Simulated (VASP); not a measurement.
# Co2Ge: cell size and functional, part 3 of 3

Which functional gives which lattice for Co2Ge? The starting structure is a computed structure from the Materials Project. The first relaxation on each setting starts from this cell expanded by 3 % in volume.

VASP 6.6.1.

Results so far: PBEsol 11.08 Å³ an atom; LDA 10.78 Å³ an atom; PBE 11.54 Å³ an atom; PBEsol + D3(BJ) 10.79 Å³ an atom.

### 6. Relaxation with r2SCAN

Level of this step: r2SCAN, spin-polarised from a ferromagnetic start; plane waves and PAW (Ge_d, Co) (VASP).

r2SCAN adds the kinetic-energy density, costs more than a GGA and is run with LASPH. This run starts from the cell of an earlier relaxation, which isn't shown and was stopped at its time limit.

File INCAR:

```
SYSTEM = Co2Ge
PREC = Accurate
ENCUT = 450
EDIFF = 1E-06
NELM = 100
ISMEAR = 1
SIGMA = 0.15
LREAL = .FALSE.
ALGO = Normal
METAGGA = R2SCAN
LASPH = .TRUE.
NBANDS = 47
ISPIN = 2
MAGMOM = 0 0 2 2 2 2
LMAXMIX = 4
LORBIT = 11
LWAVE = .FALSE.
LCHARG = .FALSE.
KPAR = 8
IBRION = 2
NSW = 50
ISIF = 3
EDIFFG = -0.006
```

File POSCAR:

```
Co2Ge
1.0
    4.0062874244      0.0000000000      0.0000000000
   -2.0031437123      3.4695466845      0.0000000000
    0.0000000000      0.0000000000      4.9433867180
Ge Co
2 4
Direct
    0.6666666667      0.3333333333      0.7500000000
    0.3333333333      0.6666666667      0.2500000000
    0.3333333333      0.6666666667      0.7500000000
    0.0000000000      0.0000000000      0.0000000000
    0.0000000000      0.0000000000      0.5000000000
    0.6666666667      0.3333333333      0.2500000000
```

File KPOINTS:

```
Automatic mesh
0
Gamma
9 9 6
0 0 0
```

PAW data sets: Ge_d and Co (PBE family, release 64).

The run is started by

```console
$ mpirun -np 8 vasp_std
```

Log:

```text
[banner, memory and clock lines left out]
running    8 mpi-ranks, on    1 nodes
[...]
[... a notice as in an earlier step ...]

 [... a notice as in an earlier step ...]

 LDA part: xc-table for (None), standard interpolation
 POSCAR, INCAR and KPOINTS ok, starting setup
[...]
entering main loop
       N       E                     dE             d eps       ncg     rms          rms(c)
DAV:   1     0.516493540687E+03    0.51649E+03   -0.24597E+04 11186   0.312E+03
DAV:   2     0.613854300603E+01   -0.51035E+03   -0.47261E+03  9024   0.654E+02
DAV:   3    -0.872598989966E+02   -0.93398E+02   -0.89257E+02  9262   0.193E+02
DAV:   4    -0.924236272286E+02   -0.51637E+01   -0.51405E+01 10112   0.537E+01
[...]
DAV:  98    -0.802352844419E+02   -0.64272E-04   -0.14260E-05  9895   0.280E-02    0.120E-01
DAV:  99    -0.802352732559E+02    0.11186E-04   -0.98825E-07  4609   0.925E-03    0.120E-01
DAV: 100    -0.802349207552E+02    0.35250E-03   -0.49760E-04 11536   0.154E-01
[...]
|                                                                             |
|     The electronic self-consistency was not achieved in the given           |
|     number of steps (NELM). The forces and other quantities evaluated       |
|     might not be reliable so examine the results carefully. If you find     |
|     spurious results, we suggest increasing NELM, if you were close to      |
|     convergence or switching to a different ALGO or adjusting the           |
|     density mixing parameters otherwise.                                    |
|                                                                             |

   1 F= -.80234921E+02 E0= -.80231722E+02  d E =-.802349E+02  mag=     3.9467
[... from here on, the cycles between the ionic steps are left out ...]
   2 F= -.80237884E+02 E0= -.80235309E+02  d E =-.296334E-02  mag=     4.0417
   3 F= -.80237719E+02 E0= -.80235102E+02  d E =-.279833E-02  mag=     4.0279
   4 F= -.80237894E+02 E0= -.80235287E+02  d E =-.297338E-02  mag=     4.0335
[...]
hard stop encountered!  aborting job ...
[...]
|     The electronic self-consistency was not achieved in the given           |
[...]
soft stop encountered!  aborting job ...
   5 F= -.80238102E+02 E0= -.80235795E+02  d E =-.692066E-02  mag=     4.0214
 deleting file STOPCAR
```

The job ended after 25 min (8 MPI ranks of Intel Xeon Platinum 8375C at 2.90GHz (Ice Lake), shared host; peak memory 2.9 GiB).

The run was stopped at its time limit, after 5 ionic steps.

### 7. Relaxation with r2SCAN + rVV10

rVV10 adds a nonlocal correlation energy for dispersion.

Edit INCAR of step 6 so:

```diff
@@ -10,2 +10,6 @@
 METAGGA = R2SCAN
+LUSE_VDW = .TRUE.
+IVDW_NL = 2
+BPARAM = 11.95
+CPARAM = 0.0093
 LASPH = .TRUE.
```

Edit POSCAR of step 6 so:

```diff
@@ -2,5 +2,5 @@
 1.0
-    4.0062874244      0.0000000000      0.0000000000
-   -2.0031437123      3.4695466845      0.0000000000
-    0.0000000000      0.0000000000      4.9433867180
+    4.0449387165      0.0000000000      0.0000000000
+   -2.0224693583      3.5030196853      0.0000000000
+    0.0000000000      0.0000000000      5.0647061799
 Ge Co
```

KPOINTS is that of step 6.

The run is started by

```console
$ mpirun -np 8 vasp_std
```

Log:

```text
[banner, memory and clock lines left out]
running    8 mpi-ranks, on    1 nodes
[...]
[... a notice as in an earlier step ...]

|                                                                             |
|               ----> ADVICE to this user running VASP <----                  |
|                                                                             |
|     You have switched on vdW-DFT.                                           |
|     This routine was written and supplied by Jiri Klimes. We recommend      |
|     that you carefully read and cite the following publications:            |
|       J. Klimes, D.R. Bowler, A. Michelides                                 |
|          J. Phys.: Cond Matt. 22 022201 (2010)                              |
|       J. Klimes, D.R. Bowler, A. Michelides                                 |
|          Phys. Rev. B. 83, 195131 (2011)                                    |
|     and references therein.                                                 |
[...]
DAV:  11    -0.786604765052E+02   -0.11949E-01   -0.15296E-01 10420   0.341E+00    0.176E+00
Total rVV10 correction in eV:      1.4997107    70.8593572
Total rVV10 correction in eV:      1.4997107    70.8593572
Total rVV10 correction in eV:      1.4997107    70.8593572
Total rVV10 correction in eV:      1.4997107    70.8593572
Total rVV10 correction in eV:      1.4997107    70.8593572
Total rVV10 correction in eV:      1.4997107    70.8593572
Total rVV10 correction in eV:      1.4997107    70.8593572
Total rVV10 correction in eV:      1.4997107    70.8593572
DAV:  12    -0.786618933826E+02   -0.14169E-02   -0.22200E-02 13048   0.231E+00    0.115E+00
Total rVV10 correction in eV:      1.4986708    70.8593572
Total rVV10 correction in eV:      1.4986708    70.8593572
Total rVV10 correction in eV:      1.4986708    70.8593572
Total rVV10 correction in eV:      1.4986708    70.8593572
Total rVV10 correction in eV:      1.4986708    70.8593572
Total rVV10 correction in eV:      1.4986708    70.8593572
Total rVV10 correction in eV:      1.4986708    70.8593572
Total rVV10 correction in eV:      1.4986708    70.8593572
DAV:  13    -0.786622436161E+02   -0.35023E-03   -0.18208E-02 13662   0.203E+00    0.264E-01
 hard stop encountered!  aborting job ...
 [... a notice as in an earlier step ...]

 soft stop encountered!  aborting job ...
```

It took 2.6 min on 8 MPI ranks.

The run was stopped at its time limit.

### 8. All runs side by side

```tsv
level	ended	volume (Å³/atom)	against the starting cell (%)	a (Å)	c (Å)	pressure left (GPa)	core minutes
PBEsol	converged	11.077	-4.61	3.9462	4.928	0.06	54.4
LDA	converged	10.779	-7.18	3.9113	4.8816	0.04	43.2
PBE	converged	11.542	-0.61	3.9978	5.0032	0.03	66.7
PBEsol + D3(BJ)	converged	10.786	-7.12	3.9147	4.8761	0.04	62.0
r2SCAN	cut off by time	-	-	-	-	-	405.0
r2SCAN + rVV10	cut off by time	-	-	-	-	-	21.1
```

Core minutes are wall time times ranks, summed over the relaxations behind a row (those for a bulk modulus apart), on shared hosts.

### 9. Results

```json
{
 "volume, PBEsol": "11.08 Å³/atom",
 "volume, LDA": "10.78 Å³/atom",
 "volume, PBE": "11.54 Å³/atom",
 "volume, PBEsol + D3(BJ)": "10.79 Å³/atom"
}
```

Across 4 levels the volume of Co2Ge spans 7.1 %, from 10.78 Å³ an atom (LDA) to 11.54 Å³ (PBE). Adding D3(BJ) to PBEsol changes the volume by -2.6 %. All runs keep the symmetry of the start, so they can't find a distortion of lower symmetry. No result to use came from r2SCAN and r2SCAN + rVV10. Further runs on this material are not shown.

[Lines on the potential files, build, host, timing and source positions are cut from VASP's logs without a mark.]

[Logs are printed without paths, hosts, clocks, repeated set-up lines and the standing remarks that a program may print on its own settings, such as how far it seeks lower states.]

[Hosts, paths, dates, database ids (printed as entryN), source tags and the programs' standing remarks are cut or masked in the printed files.]
